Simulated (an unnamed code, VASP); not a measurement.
# Cross-check of Li2MgH4 (Pbam) between VASP and the unnamed code, part 2 of 2

Aim: how closely do two programs agree when they are given the same cell, functional and k mesh? The cell is taken from a series of runs on this material, whose earlier steps may have relaxed, scaled, displaced or heated it; both programs get it as it stands.

VASP 6.6.1 and the unnamed code.

So far: The starting structure; the unnamed code: relaxation of cell and atoms, PBEsol.

## (3) VASP: relaxation of cell and atoms, PBEsol

Level of this step: VASP Kohn-Sham DFT of a periodic cell, PBEsol, VASP PAW PBE potentials, recommended; plane waves and PAW (Li_sv, Mg, H) (VASP).

The same cell, functional, mesh and smearing now go to VASP, with its own data sets.

Lines of VASP's logs that name or quote its potential files are left out.

The input, INCAR:

```
PREC = Accurate
ENCUT = 600
EDIFF = 1E-7
ISMEAR = -1
SIGMA = 0.01
LREAL = False
LASPH = True
NELM = 80
ALGO = Normal
ISIF = 3
LWAVE = False
LCHARG = False
GGA = PS
IBRION = 2
NSW = 80
EDIFFG = -0.01
```

The input, POSCAR:

```
Li2MgH4
1.0
    4.9236270000      0.0000000000      0.0000000000
    0.0000000000      9.3005400000      0.0000000000
    0.0000000000      0.0000000000      2.9249290000
Li Mg H
4 2 8
Direct
    0.9824480000      0.2894650000      0.5000000000
    0.0175520000      0.7105350000      0.5000000000
    0.4824480000      0.2105350000      0.5000000000
    0.5175520000      0.7894650000      0.5000000000
    0.5000000000      0.5000000000      0.0000000000
    0.0000000000      0.0000000000      0.0000000000
    0.7059880000      0.5871100000      0.5000000000
    0.2940120000      0.4128900000      0.5000000000
    0.2059880000      0.9128900000      0.5000000000
    0.7940120000      0.0871100000      0.5000000000
    0.7178570000      0.3229840000      0.0000000000
    0.2821430000      0.6770160000      0.0000000000
    0.2178570000      0.1770160000      0.0000000000
    0.7821430000      0.8229840000      0.0000000000
```

The input, KPOINTS:

```
regular mesh
0
Gamma
  6 3 9
```

PAW data sets: Li_sv, Mg and H (PBE family, release 64).

Command:

```
$ mpirun -np 1 vasp_std > vasp.out
```

Numbers of over 12 decimals in the logs are rounded to 6 here.

The program printed:

```text
[banner, memory and clock lines left out]
POSCAR found type information on POSCAR LiMgH
 POSCAR found :  3 types and      14 ions
|                                                                             |
|                                                                             |
|     You enforced a specific xc type in the INCAR file but a different       |
|     [... a line on the potential file left out ...]
|     I HOPE YOU KNOW WHAT YOU ARE DOING!                                     |
|                                                                             |

 LDA part: xc-table for (Slater+PW92), standard interpolation
 POSCAR, INCAR and KPOINTS ok, starting setup
 FFT: planning ... GRIDC
 FFT: planning ... GRID_SOFT
 FFT: planning ... GRID
 WAVECAR not read
 entering main loop
N       E                     dE             d eps       ncg     rms          rms(c)
DAV:   1     0.883632522211E+02    0.88363E+02   -0.11009E+04  1600   0.125E+03
DAV:   2    -0.262460352316E+02   -0.11461E+03   -0.10953E+03  1800   0.273E+02
DAV:   3    -0.432823138838E+02   -0.17036E+02   -0.16958E+02  2868   0.631E+01
DAV:   4    -0.443700907228E+02   -0.10878E+01   -0.10839E+01  2456   0.208E+01
DAV:   5    -0.444584304821E+02   -0.88340E-01   -0.88328E-01  2504   0.398E+00    0.828E+00
DAV:   6    -0.425591019625E+02    0.18993E+01   -0.13986E+00  1880   0.461E+00    0.424E+00
DAV:   7    -0.418993554155E+02    0.65975E+00   -0.18264E+00  1844   0.539E+00    0.722E-01
DAV:   8    -0.419200297078E+02   -0.20674E-01   -0.13004E-01  2396   0.181E+00    0.246E-01
DAV:   9    -0.419190400028E+02    0.98971E-03   -0.54700E-03  2028   0.381E-01    0.132E-01
DAV:  10    -0.419191892084E+02   -0.14921E-03   -0.72239E-04  2024   0.165E-01    0.156E-02
DAV:  11    -0.419192010233E+02   -0.11815E-04   -0.11214E-04  2320   0.635E-02    0.803E-03
DAV:  12    -0.419192037787E+02   -0.27554E-05   -0.98516E-06  2128   0.189E-02    0.580E-03
DAV:  13    -0.419192031275E+02    0.65118E-06   -0.24200E-06  1936   0.971E-03    0.176E-03
DAV:  14    -0.419192033234E+02   -0.19590E-06   -0.22641E-07  1884   0.306E-03    0.341E-04
DAV:  15    -0.419192033693E+02   -0.45828E-07   -0.18967E-08  1124   0.984E-04
   1 F= -.41919203E+02 E0= -.41919203E+02  d E =-.419192E+02
[...]
2 F= -.41927394E+02 E0= -.41927394E+02  d E =-.819070E-02
[...]
3 F= -.41934730E+02 E0= -.41934730E+02  d E =-.155271E-01
[...]
4 F= -.41936176E+02 E0= -.41936176E+02  d E =-.144550E-02
[...]
5 F= -.41936989E+02 E0= -.41936989E+02  d E =-.225836E-02
[...]
6 F= -.41936999E+02 E0= -.41936999E+02  d E =-.226895E-02
[...]
7 F= -.41937153E+02 E0= -.41937153E+02  d E =-.154000E-03
       N       E                     dE             d eps       ncg     rms          rms(c)
DAV:   1    -0.419371137897E+02    0.39603E-04   -0.12478E-01  1600   0.281E+00    0.720E-02
DAV:   2    -0.419373477012E+02   -0.23391E-03   -0.25537E-03  2040   0.360E-01    0.517E-02
DAV:   3    -0.419373398169E+02    0.78842E-05   -0.98099E-05  2388   0.684E-02    0.835E-03
DAV:   4    -0.419373400401E+02   -0.22318E-06   -0.47616E-06  2232   0.133E-02    0.187E-03
DAV:   5    -0.419373401147E+02   -0.74636E-07   -0.33346E-07  2104   0.359E-03
   8 F= -.41937340E+02 E0= -.41937340E+02  d E =-.340706E-03
[... lines that VASP prints between these steps are left out, but for these:]
 ZBRENT: interpolating
 reached required accuracy - stopping structural energy minimisation
```

Hardware: 1 MPI rank of an x86-64 processor (model not recorded), shared host.

OUTCAR, selected parts (step 3):

```text
 ion  position               nearest neighbor table
   1  0.982  0.289  0.500-   3 2.57   3 2.57   6 3.06   6 3.06
   2  0.018  0.711  0.500-   4 2.57   4 2.57   6 3.06   6 3.06
   3  0.482  0.211  0.500-   1 2.57   1 2.57   5 3.06   5 3.06
   4  0.518  0.789  0.500-   2 2.57   2 2.57   5 3.06   5 3.06
   5  0.500  0.500  0.000-   7 1.96   8 1.96   7 1.96   8 1.96  11 1.96  12 1.96   3 3.06   4 3.06
                             3 3.06   4 3.06
   6  0.000  0.000  0.000-   9 1.96  10 1.96   9 1.96  10 1.96  13 1.96  14 1.96   1 3.06   2 3.06
                             1 3.06   2 3.06
   7  0.706  0.587  0.500-   5 1.96   5 1.96
   8  0.294  0.413  0.500-   5 1.96   5 1.96
   9  0.206  0.913  0.500-   6 1.96   6 1.96
  10  0.794  0.087  0.500-   6 1.96   6 1.96
  11  0.718  0.323  0.000-   5 1.96
  12  0.282  0.677  0.000-   5 1.96
  13  0.218  0.177  0.000-   6 1.96
  14  0.782  0.823  0.000-   6 1.96

----------------------------------------------------------------------------------------

  volume of cell :     133.9395

  direct lattice vectors                    reciprocal lattice vectors
     4.923627000  0.000000000  0.000000000     0.203102306  0.000000000  0.000000000
     0.000000000  9.300540000  0.000000000     0.000000000  0.107520639  0.000000000
     0.000000000  0.000000000  2.924929000     0.000000000  0.000000000  0.341888641

 k-point    17 :       0.0000    0.0000    0.2222
  band No.  band energies     occupation
      1     -43.9326      2.00000
      2     -43.9324      2.00000
      3     -43.8866      2.00000
      4     -43.8864      2.00000
      5      -5.7553      2.00000
      6      -4.7212      2.00000
      7      -4.0847      2.00000
      8      -2.3311      2.00000
      9      -1.4958      2.00000
     10      -1.4075      2.00000
     11      -0.9001      2.00000
     12      -0.8149      2.00000
     13       3.9341      0.00000
     14       4.5485      0.00000
     15       5.7627      0.00000
     16       6.0318      0.00000
     17       6.1412      0.00000
     18       6.2274      0.00000
     19       6.7687      0.00000
     20       7.3041      0.00000

 k-point    18 :       0.1667    0.0000    0.2222
  band No.  band energies     occupation
      1     -43.9295      2.00000
      2     -43.9293      2.00000
      3     -43.8897      2.00000
      4     -43.8895      2.00000
      5      -5.6427      2.00000
      6      -4.6650      2.00000
      7      -3.9779      2.00000
      8      -2.5682      2.00000
      9      -1.9345      2.00000
     10      -1.2939      2.00000
     11      -1.1126      2.00000
     12      -0.7378      2.00000
     13       4.4345      0.00000
     14       4.6892      0.00000
     15       5.5844      0.00000
     16       5.8922      0.00000
     17       6.1708      0.00000
     18       6.3258      0.00000
     19       6.8758      0.00000
     20       7.5130      0.00000

 k-point    19 :       0.3333    0.0000    0.2222
  band No.  band energies     occupation
      1     -43.9211      2.00000
      2     -43.9209      2.00000
      3     -43.8981      2.00000
      4     -43.8980      2.00000
      5      -5.3269      2.00000
      6      -4.6309      2.00000
      7      -3.6684      2.00000
      8      -2.9166      2.00000
      9      -2.5122      2.00000
     10      -2.0214      2.00000
     11      -0.8705      2.00000
     12      -0.6870      2.00000
     13       4.5533      0.00000
     14       4.8798      0.00000
     15       5.7846      0.00000
     16       5.8608      0.00000
     17       6.5705      0.00000
     18       6.6272      0.00000
     19       7.1674      0.00000
     20       7.7696      0.00000

 [... further k-points ...]

------------------------ aborting loop because EDIFF is reached ----------------------------------------

  FORCE on cell =-STRESS in cart. coord.  units (eV):
  Direction    XX          YY          ZZ          XY          YZ          ZX
  --------------------------------------------------------------------------------------
  augment    73.07985    73.07716    73.10813     0.00000    -0.00000     0.00000
  -------------------------------------------------------------------------------------
  Total       -0.0105726     -0.0601971     -0.0738023     -0.0000000      0.0000000      0.0000000
  in kB       -0.1305860     -0.7435173     -0.9115604     -0.0000000      0.0000000      0.0000000
  external PRESSURE =      -0.5952212 kB  Pullay stress =       0.0000000 kB

 VOLUME and BASIS-vectors are now :
 -----------------------------------------------------------------------------
  energy-cutoff  :      600.00
  volume of cell :      129.72
      direct lattice vectors                 reciprocal lattice vectors
     4.867396630 -0.000000000  0.000000000     0.205448636 -0.000000000  0.000000000
     0.000000000  9.169433581  0.000000000     0.000000000  0.109057990  0.000000000
     0.000000000  0.000000000  2.906403854     0.000000000  0.000000000  0.344067807

 POSITION                                       TOTAL-FORCE (eV/Angst)
 -----------------------------------------------------------------------------------
      4.77899      2.65758      1.45320        -0.002558      0.006119      0.000000
      0.08841      6.51185      1.45320         0.002558     -0.006119      0.000000
      2.34529      1.92714      1.45320        -0.002558     -0.006119      0.000000
      2.52211      7.24230      1.45320         0.002558      0.006119      0.000000
      2.43370      4.58472      0.00000         0.000000     -0.000000      0.000000
      0.00000      0.00000      0.00000        -0.000000     -0.000000      0.000000
      3.44348      5.38771      1.45320         0.005996     -0.003114      0.000000
      1.42391      3.78172      1.45320        -0.005996      0.003114      0.000000
      1.00979      8.36644      1.45320         0.005996      0.003114      0.000000
      3.85761      0.80300      1.45320        -0.005996     -0.003114      0.000000
      3.49772      2.94188      0.00000        -0.009808      0.000604     -0.000000
      1.36968      6.22755      0.00000         0.009808     -0.000604      0.000000
      1.06402      1.64283      0.00000        -0.009808     -0.000604      0.000000
      3.80337      7.52660      0.00000         0.009808      0.000604      0.000000
 -----------------------------------------------------------------------------------
    total drift:                                0.000000      0.000000      0.000000

  FREE ENERGIE OF THE ION-ELECTRON SYSTEM (eV)
  ---------------------------------------------------
  free  energy   TOTEN  =       -41.9373401147 eV

  energy  without entropy=      -41.9373401147  energy(sigma->0) =      -41.93734011

 reached required accuracy - stopping structural energy minimisation

[... 5 further parts left out ...]
```

## (4) Differences

Known differences besides the potentials themselves: the data sets hold 40 valence electrons in the unnamed code (on its default PAW (the set named soft_2) files) and 24 in VASP; the cutoff is 420 eV in the unnamed code and 600 eV in VASP; the unnamed code makes its cores anew for this functional, VASP keeps those of its PBE data sets; the unnamed code adds a Pulay correction to the stress that steers its cell, VASP none. Total energies have different zeros and are not compared.

Both answers:

```
                                         quantity  unnamed   VASP  difference
                                      volume (Å³)  129.82  129.72     +0.08 %
edge a after relaxation, in the typed setting (Å)   4.873   4.867     +0.11 %
edge b after relaxation, in the typed setting (Å)   9.167   9.169     -0.03 %
edge c after relaxation, in the typed setting (Å)   2.906   2.906     +0.00 %
```

## (5) What came out

```
difference in edge a after relaxation, in the typed setting (relaxation of cell and atoms, PBEsol) : 0.11 %
```

**Reading.** The difference in edge a after relaxation, in the typed setting is 0.11 % (relaxation of cell and atoms, PBEsol), within the 1.2 % picked in this series as the mark of a large difference, as far as the stopping tolerances let one tell. The data sets hold unlike numbers of valence electrons (40 in the unnamed code and 24 in VASP), so part of the differences may come from the potentials. Such differences can come from data sets, numerical settings and the points named under the comparisons, not from the functional's error against experiment.

[Lines on the potential files, build, host, timing and source positions are cut from VASP's logs without a mark.]

[Logs are printed without paths, hosts, clocks, repeated set-up lines and the standing remarks that a program may print on its own settings, such as how far it seeks lower states.]

[Hosts, paths, dates, database ids (printed as entryN), source tags and the programs' standing remarks are cut or masked in the printed files.]

[VASP runs that did not converge can be left out without a line of their own.]
